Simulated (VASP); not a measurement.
Input of a VASP 6.6.1 run:

The input INCAR:

```
ALGO     = Fast           # electronic algorithm
EDIFF    = 1E-7           # SCF threshold, eV
ENCUT    = 520            # plane-wave cutoff, eV
GGA      = PS             # functional
ISIF     = 2              # what is computed and relaxed
ISMEAR   = 0              # smearing method
LASPH    = T              # aspherical terms in the spheres
LCHARG   = F              # write CHGCAR
LREAL    = F              # projectors in reciprocal space
LWAVE    = F              # write WAVECAR
NBANDS   = 16             # bands
NELM     = 80             # most SCF steps
PREC     = Accurate       # precision mode
SIGMA    = 0.1            # smearing width, eV
```

File KPOINTS:

```
k-points
0
Gamma
  4 4 4
```

POSCAR

```
ScS
1.0
    0.0000000000      2.5830000000      2.5830000000
    2.5830000000      0.0000000000      2.5830000000
    2.5830000000      2.5830000000      0.0000000000
Sc S
1 1
Direct
    0.5000000000      0.5000000000      0.5000000000
    0.0000000000      0.0000000000      0.0000000000
```

Potentials or basis: VASP PAW PBE potentials, release 64 (Sc_sv, S).

Command:

```console
$ cat potpaw_PBE.64/Sc_sv/POTCAR potpaw_PBE.64/S/POTCAR > POTCAR
$ mpirun -np 1 vasp_std > vasp.out
```

What does it give for the band gap on the k mesh?

None (metal or under the smearing width).

Estimate the pressure.

-0.7 GPa.

Caveat: the k mesh is coarse (spacing up to 0.53 Å⁻¹), so the values aren't converged; the PAW data sets were made with another functional, which shifts forces and pressure a little.

Run time: the PBEsol single point behind this (2 atoms in its input) took 13 s (wall time) on one MPI rank of Intel Xeon Platinum 8375C (Ice Lake). The host was shared with other jobs.
